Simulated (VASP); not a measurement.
# Nd2SiS (P4/mmm) in VASP: notebook

Runs on Nd2SiS. Level: PBE. Tasks: single point, relaxation of cell and atoms.

Program: VASP 6.6.1. These are calculated values, not measurements. Logs are shortened: lines on timing, memory, paths and dates and some standing lists are left out, and cuts for length are marked.

**1. The cell of the first run**

It takes space group P4/mmm (No. 123, tetragonal). The conventional cell has a = 3.887 Å, b = 3.887 Å, c = 5.493 Å, α = 90.00°, β = 90.00°, γ = 90.00°. Within 3.6 Å of Nd (site symmetry 4/mmm) lie 2 Si at 2.75 Å and 4 S at 2.75 Å. Within 3.6 Å of Nd (site symmetry 4/mmm) lie 2 S at 2.75 Å and 4 Si at 2.75 Å. Within 3.6 Å of Si (site symmetry 4/mmm) lie 6 Nd at 2.75 Å. S (site symmetry 4/mmm) has 6 Nd at 2.75 Å within 3.6 Å.

The cell was generated, and may not be a known phase.

**2. Single point, PBE**

INCAR

```
PREC = Accurate
ENCUT = 500
EDIFF = 1E-6
ISMEAR = 0
SIGMA = 0.1
LREAL = F
LASPH = T
NELM = 200
ALGO = Normal
ISIF = 2
LWAVE = F
LCHARG = F
GGA = PE
NBANDS = 24
GGA_COMPAT = F
LMAXMIX = 6
```

KPOINTS

```
Automatic mesh
0
Gamma
  4 4 4
```

POSCAR

```
Nd2SiS
1.0
    3.8874626200      0.0000000000      0.0000000000
    0.0000000000      3.8874626200      0.0000000000
    0.0000000000      0.0000000000      5.4926396300
Nd Si S
2 1 1
Direct
    0.0000000000      0.0000000000      0.5000000000
    0.5000000000      0.5000000000      0.0000000000
    0.0000000000      0.0000000000      0.0000000000
    0.5000000000      0.5000000000      0.5000000000
```

Potentials or basis: VASP PAW PBE potentials, release 64 (Nd_3, Si, S), 4f in core.

On the command line:

```console
$ cat potpaw_PBE.64/Nd_3/POTCAR potpaw_PBE.64/Si/POTCAR potpaw_PBE.64/S/POTCAR > POTCAR
$ mpirun -np 1 vasp_std > vasp.out
```

OUTCAR:

```text
PREC = Accurate
   ENCUT = 500
   EDIFF = 1E-6
   ISMEAR = 0
   LREAL = F
   LASPH = T
   NELM = 200
   ISIF = 2
   GGA = PE

 ion  position               nearest neighbor table
   1  0.000  0.000  0.500-   3 2.75   3 2.75   4 2.75   4 2.75   4 2.75   4 2.75
   2  0.500  0.500  0.000-   4 2.75   4 2.75   3 2.75   3 2.75   3 2.75   3 2.75
   3  0.000  0.000  0.000-   1 2.75   1 2.75   2 2.75   2 2.75   2 2.75   2 2.75
   4  0.500  0.500  0.500-   2 2.75   2 2.75   1 2.75   1 2.75   1 2.75   1 2.75

  LATTYP: Found a simple tetragonal cell.
 ALAT       =     3.8874626200
 C/A-ratio  =     1.4129112398

  Lattice vectors:

 A1 = (   3.8874626200,   0.0000000000,   0.0000000000)
 A2 = (   0.0000000000,   3.8874626200,   0.0000000000)
 A3 = (   0.0000000000,   0.0000000000,   5.4926396300)

Analysis of symmetry for initial positions (statically):
=====================================================================
 Subroutine PRICEL returns:
 Original cell was already a primitive cell.

 Routine SETGRP: Setting up the symmetry group for a
 simple tetragonal supercell.

 Subroutine GETGRP returns: Found 16 space group operations
 (whereof 16 operations were pure point group operations)
 out of a pool of 16 trial point group operations.

The static configuration has the point symmetry D_4h.

Analysis of symmetry for dynamics (positions and initial velocities):
=====================================================================
 Subroutine PRICEL returns:
 Original cell was already a primitive cell.

 Routine SETGRP: Setting up the symmetry group for a
 simple tetragonal supercell.

 Subroutine GETGRP returns: Found 16 space group operations
 (whereof 16 operations were pure point group operations)
 out of a pool of 16 trial point group operations.

The dynamic configuration has the point symmetry D_4h.

 Subroutine INISYM returns: Found 16 space group operations
 (whereof 16 operations are pure point group operations),
 and found     1 'primitive' translations

----------------------------------------------------------------------------------------

                                     Primitive cell

  volume of cell :      83.0068

  direct lattice vectors                    reciprocal lattice vectors
     3.887462620  0.000000000  0.000000000     0.257237200  0.000000000  0.000000000
     0.000000000  3.887462620  0.000000000     0.000000000  0.257237200  0.000000000
     0.000000000  0.000000000  5.492639630     0.000000000  0.000000000  0.182061826

  length of vectors
     3.887462620  3.887462620  5.492639630     0.257237200  0.257237200  0.182061826

  position of ions in fractional coordinates (direct lattice)
     0.000000000  0.000000000  0.500000000
     0.500000000  0.500000000  0.000000000
     0.000000000  0.000000000  0.000000000
     0.500000000  0.500000000  0.500000000

  ion indices of the primitive-cell ions
   primitive index   ion index
                 1           1
                 2           2
                 3           3
                 4           4

----------------------------------------------------------------------------------------

 KPOINTS: Automatic mesh

Automatic generation of k-mesh.
 Grid dimensions read from file:
 generate k-points for:    4    4    4

 Generating k-lattice:

  Cartesian coordinates                     Fractional coordinates (reciprocal lattice)
     0.064309300  0.000000000  0.000000000     0.250000000  0.000000000  0.000000000
     0.000000000  0.064309300  0.000000000     0.000000000  0.250000000  0.000000000
     0.000000000  0.000000000  0.045515456     0.000000000  0.000000000  0.250000000

  Length of vectors
     0.064309300  0.064309300  0.045515456

  Shift w.r.t. Gamma in fractional coordinates (k-lattice)
     0.000000000  0.000000000  0.000000000

 Subroutine IBZKPT returns following result:
 ===========================================

 Found     18 irreducible k-points:

 Following reciprocal coordinates:
            Coordinates               Weight
  0.000000  0.000000  0.000000      1.000000
  0.250000  0.000000  0.000000      4.000000
  0.500000  0.000000  0.000000      2.000000
  0.250000  0.250000  0.000000      4.000000
  0.500000  0.250000  0.000000      4.000000
  0.500000  0.500000  0.000000      1.000000
[... 10 lines left out ...]
  0.500000  0.250000  0.500000      4.000000
  0.500000  0.500000  0.500000      1.000000
   k-points           NKPTS =     18   k-points in BZ     NKDIM =     18   number of bands    NBANDS=     24
   number of dos      NEDOS =    301   number of ions     NIONS =      4
   total plane-waves  NPLWV =  31360
   dimension x,y,z NGX =    28 NGY =   28 NGZ =   40
   dimension x,y,z NGXF=    56 NGYF=   56 NGZF=   80
   ions per type =               2   1   1
   NGX,Y,Z   is equivalent  to a cutoff of  11.97, 11.97, 12.11 a.u.
   NGXF,Y,Z  is equivalent  to a cutoff of  23.95, 23.95, 24.21 a.u.
 SYSTEM =  unknown system
   PREC   = accura    normal or accurate (medium, high low for compatibility)
   ISTART =      0    job   : 0-new  1-cont  2-samecut
   ICHARG =      2    charge: 1-file 2-atom 10-const
   ISPIN  =      1    spin polarized calculation?
   LNONCOLLINEAR =      F non collinear calculations
   LSORBIT =      F    spin-orbit coupling
   LASPH  =      T    aspherical Exc in radial PAW
   ENCUT  =  500.0 eV  36.75 Ry    6.06 a.u.   7.09  7.09 10.01*2*pi/ulx,y,z
   NELM   =    200;   NELMIN=  2; NELMDL= -5     # of ELM steps
   EDIFF  = 0.1E-05   stopping-criterion for ELM
   LREAL  =      F    real-space projection
   EDIFFG = 0.1E-04   stopping-criterion for IOM
   NSW    =      0    number of steps for IOM
   IBRION =     -1    ionic relax: 0-MD 1-quasi-New 2-CG
   NFREE  =      0    steps in history (QN), initial steepest desc. (CG)
   ISIF   =      2    stress and relaxation
   ISYM   =      2    0-nonsym 1-usesym 2-fastsym
   POTIM  = 0.5000    time-step for ionic-motion
   TEBEG  =    0.0;   TEEND  =   0.0 temperature during run
   PSTRESS=    0.0 pullay stress
   NELECT =      32.0000    total number of electrons
   NUPDOWN=      -1.0000    fix difference up-down
   EMIN   =  10.00;   EMAX   =-10.00  energy-range for DOS
   EFERMI =   0.00;   METHOD = LEGACY
   ISMEAR =     0;   SIGMA  =   0.10  broadening in eV -4-tet -1-fermi 0-gaus
   EFERMI_NEDOS =   21; number of points for ismear=-14 and -15
   IALGO  =     38    algorithm
   IMIX   =      4    mixing-type and parameters
     AMIX     =   0.40;   BMIX     =  1.00
     AMIX_MAG =   1.60;   BMIX_MAG =  1.00
  volume/ion in A,a.u.               =      20.75       140.04
  Fermi-wavevector in a.u.,A,eV,Ry     =   1.191481  2.251572 19.315184  1.419626
  Thomas-Fermi vector in A             =   2.327541
   LORBIT       =      0    0 simple, 1 ext, 2 COOP (PROOUT), +10 PAW based schemes
   GGA     = PE    functional components
   LHFCALC =     F    Hartree Fock is set to
   AEXX    =    0.0000 exact exchange contribution
   IVDW    =     0    specifies the selected vdW correction
   LEPSILON=     F    determine dielectric tensor
   LRPA    =     F    only Hartree local field effects (RPA)
 non-spin polarized calculation
 Gauss-broadening in eV      SIGMA  =   0.10
  energy-cutoff  :      500.00
  volume of cell :       83.01
 maximum number of plane-waves:      2124
   NGX = 15   NGY = 15   NGZ = 21

 number of electron      32.0000000 magnetization

 Free energy of the ion-electron system (eV)
  ---------------------------------------------------
  ext. energy  EPLUGINS =         0.00000000
  ---------------------------------------------------
  free energy    TOTEN  =       -23.38210172 eV

  energy without entropy =      -23.37469727  energy(sigma->0) =      -23.37839950

 E-fermi :   5.8643     XC(G=0): -10.8660

 val. band max:        5.8505310755   @ k =   0.5000   0.2500   0.0000
 cond. band min:       6.3100045597   @ k =   0.0000   0.0000   0.2500
 fundamental gap:      0.4594734843
 Fermi energy:         5.8642517048

 k-point     1 :       0.0000    0.0000    0.0000
  band No.  band energies     occupation
      1     -31.2519      2.00000
      2     -30.5185      2.00000
      3     -12.7770      2.00000
      4     -12.5336      2.00000
      5     -12.5336      2.00000
      6     -11.8661      2.00000
[... 16 lines left out ...]
     23       9.4824      0.00000
     24      10.1880      0.00000

 k-point     2 :       0.2500    0.0000    0.0000
  band No.  band energies     occupation
      1     -31.2360      2.00000
      2     -30.5070      2.00000
      3     -12.9211      2.00000
      4     -12.6664      2.00000
      5     -12.4773      2.00000
      6     -11.9969      2.00000
[... 16 lines left out ...]
     23      10.8418      0.00000
     24      11.5942      0.00000

 k-point     3 :       0.5000    0.0000    0.0000
  band No.  band energies     occupation
      1     -31.2200      2.00000
      2     -30.4954      2.00000
      3     -13.2530      2.00000
      4     -12.5161      2.00000
      5     -12.4185      2.00000
      6     -12.2675      2.00000
[... 16 lines left out ...]
     23      11.0249      0.00000
     24      11.2765      0.00000

 k-point     4 :       0.2500    0.2500    0.0000
  band No.  band energies     occupation
      1     -31.2217      2.00000
      2     -30.4950      2.00000
      3     -12.8787      2.00000
      4     -12.7521      2.00000
      5     -12.5873      2.00000
      6     -11.9817      2.00000
[... 16 lines left out ...]
     23      10.7579      0.00000
     24      11.0830      0.00000

 k-point     5 :       0.5000    0.2500    0.0000
  band No.  band energies     occupation
      1     -31.2074      2.00000
      2     -30.4829      2.00000
      3     -13.1082      2.00000
      4     -12.7213      2.00000
      5     -12.4915      2.00000
      6     -12.1365      2.00000
[... 289 lines left out ...]
 k-point    16 :       0.2500    0.2500    0.5000
  band No.  band energies     occupation
      1     -31.2203      2.00000
      2     -30.4952      2.00000
      3     -13.0639      2.00000
      4     -12.7089      2.00000
      5     -12.6713      2.00000
      6     -11.9908      2.00000
[... 16 lines left out ...]
     23      11.0822      0.00000
     24      11.3040      0.00000

 k-point    17 :       0.5000    0.2500    0.5000
  band No.  band energies     occupation
      1     -31.2068      2.00000
      2     -30.4820      2.00000
      3     -13.2273      2.00000
      4     -12.6877      2.00000
      5     -12.6686      2.00000
      6     -12.0219      2.00000
[... 16 lines left out ...]
     23      11.8092      0.00000
     24      12.4987      0.00000

 k-point    18 :       0.5000    0.5000    0.5000
  band No.  band energies     occupation
      1     -31.1941      2.00000
      2     -30.4695      2.00000
      3     -12.9029      2.00000
      4     -12.9029      2.00000
      5     -12.5123      2.00000
      6     -12.2185      2.00000
[... 16 lines left out ...]
     23      11.3435      0.00000
     24      11.5511      0.00000

------------------------ aborting loop because EDIFF is reached ----------------------------------------

  FORCE on cell =-STRESS in cart. coord.  units (eV):
  Direction    XX          YY          ZZ          XY          YZ          ZX
  --------------------------------------------------------------------------------------
  -------------------------------------------------------------------------------------
  Total       11.8053283     11.8053283     12.3830928      0.0000000      0.0000000      0.0000000
  in kB      227.8636737    227.8636737    239.0155475      0.0000000      0.0000000      0.0000000
  external PRESSURE =     231.5809650 kB  Pullay stress =       0.0000000 kB

 VOLUME and BASIS-vectors are now :
 -----------------------------------------------------------------------------
  energy-cutoff  :      500.00
  volume of cell :       83.01
      direct lattice vectors                 reciprocal lattice vectors
     3.887462620  0.000000000  0.000000000     0.257237200  0.000000000  0.000000000
     0.000000000  3.887462620  0.000000000     0.000000000  0.257237200  0.000000000
     0.000000000  0.000000000  5.492639630     0.000000000  0.000000000  0.182061826

 POSITION                                       TOTAL-FORCE (eV/Angst)
 -----------------------------------------------------------------------------------
      0.00000      0.00000      2.74632         0.000000      0.000000      0.000000
      1.94373      1.94373      0.00000         0.000000      0.000000      0.000000
      0.00000      0.00000      0.00000         0.000000      0.000000      0.000000
      1.94373      1.94373      2.74632         0.000000      0.000000      0.000000
 -----------------------------------------------------------------------------------
    total drift:                                0.000000      0.000000      0.000000

  FREE ENERGIE OF THE ION-ELECTRON SYSTEM (eV)
  ---------------------------------------------------
  free  energy   TOTEN  =       -23.3821017195 eV

  energy  without entropy=      -23.3746972718  energy(sigma->0) =      -23.37839950
```

Wall time 14 s (1 thread of Intel Xeon 6975P-C (Granite Rapids), shared host); peak memory 0.19 GiB.

What came out:

```yaml
Free_energy: -23.3821 eV
Pressure: 23.2 GPa
Band_gap_on_the_k_mesh: zero (bands 16 and 17 overlap by 0.98 eV)
```

Levels at points of the mesh, in eV from the Fermi level:
| k point | band 12 | band 13 | band 14 | band 15 | band 16 | band 17 | band 18 | band 19 | band 20 | band 21 |
| --- | --- | --- | --- | --- | --- | --- | --- | --- | --- | --- |
| (0.00, 0.00, 0.00) | -2.44 | -2.44 | -1.48 | 0.94 | 0.94 | 0.96 | 1.07 | 1.94 | 2.03 | 2.19 |
| (0.50, 0.00, 0.00) | -4.34 | -3.23 | -2.77 | -1.12 | -0.97 | 2.46 | 2.83 | 3.11 | 4.00 | 4.11 |
| (0.50, 0.50, 0.00) | -3.01 | -2.41 | -1.44 | -1.44 | 0.72 | 0.72 | 1.64 | 3.52 | 3.59 | 5.66 |
| (0.00, 0.00, 0.50) | -2.67 | -2.67 | -2.09 | -0.74 | -0.29 | 0.81 | 0.81 | 2.36 | 3.01 | 3.68 |
| (0.50, 0.00, 0.50) | -4.91 | -4.51 | -2.73 | -2.26 | -1.53 | 4.02 | 4.18 | 4.46 | 4.69 | 4.70 |
| (0.50, 0.50, 0.50) | -3.34 | -3.34 | -1.47 | -1.04 | -1.04 | 2.15 | 2.15 | 3.77 | 3.77 | 4.91 |

Caveat: the k points lie up to 0.40 Å⁻¹ apart, too coarse for converged energies and pressures of a metal; spin-orbit coupling is left out, which moves the levels of the heavy elements; the 4f electrons are frozen in the core, so they carry no moment and show no levels; the run has no spin polarisation.

(Part 1 of 3 ends here.)

The gap in the log of VASP goes by the Fermi energy; the results here count the filled bands.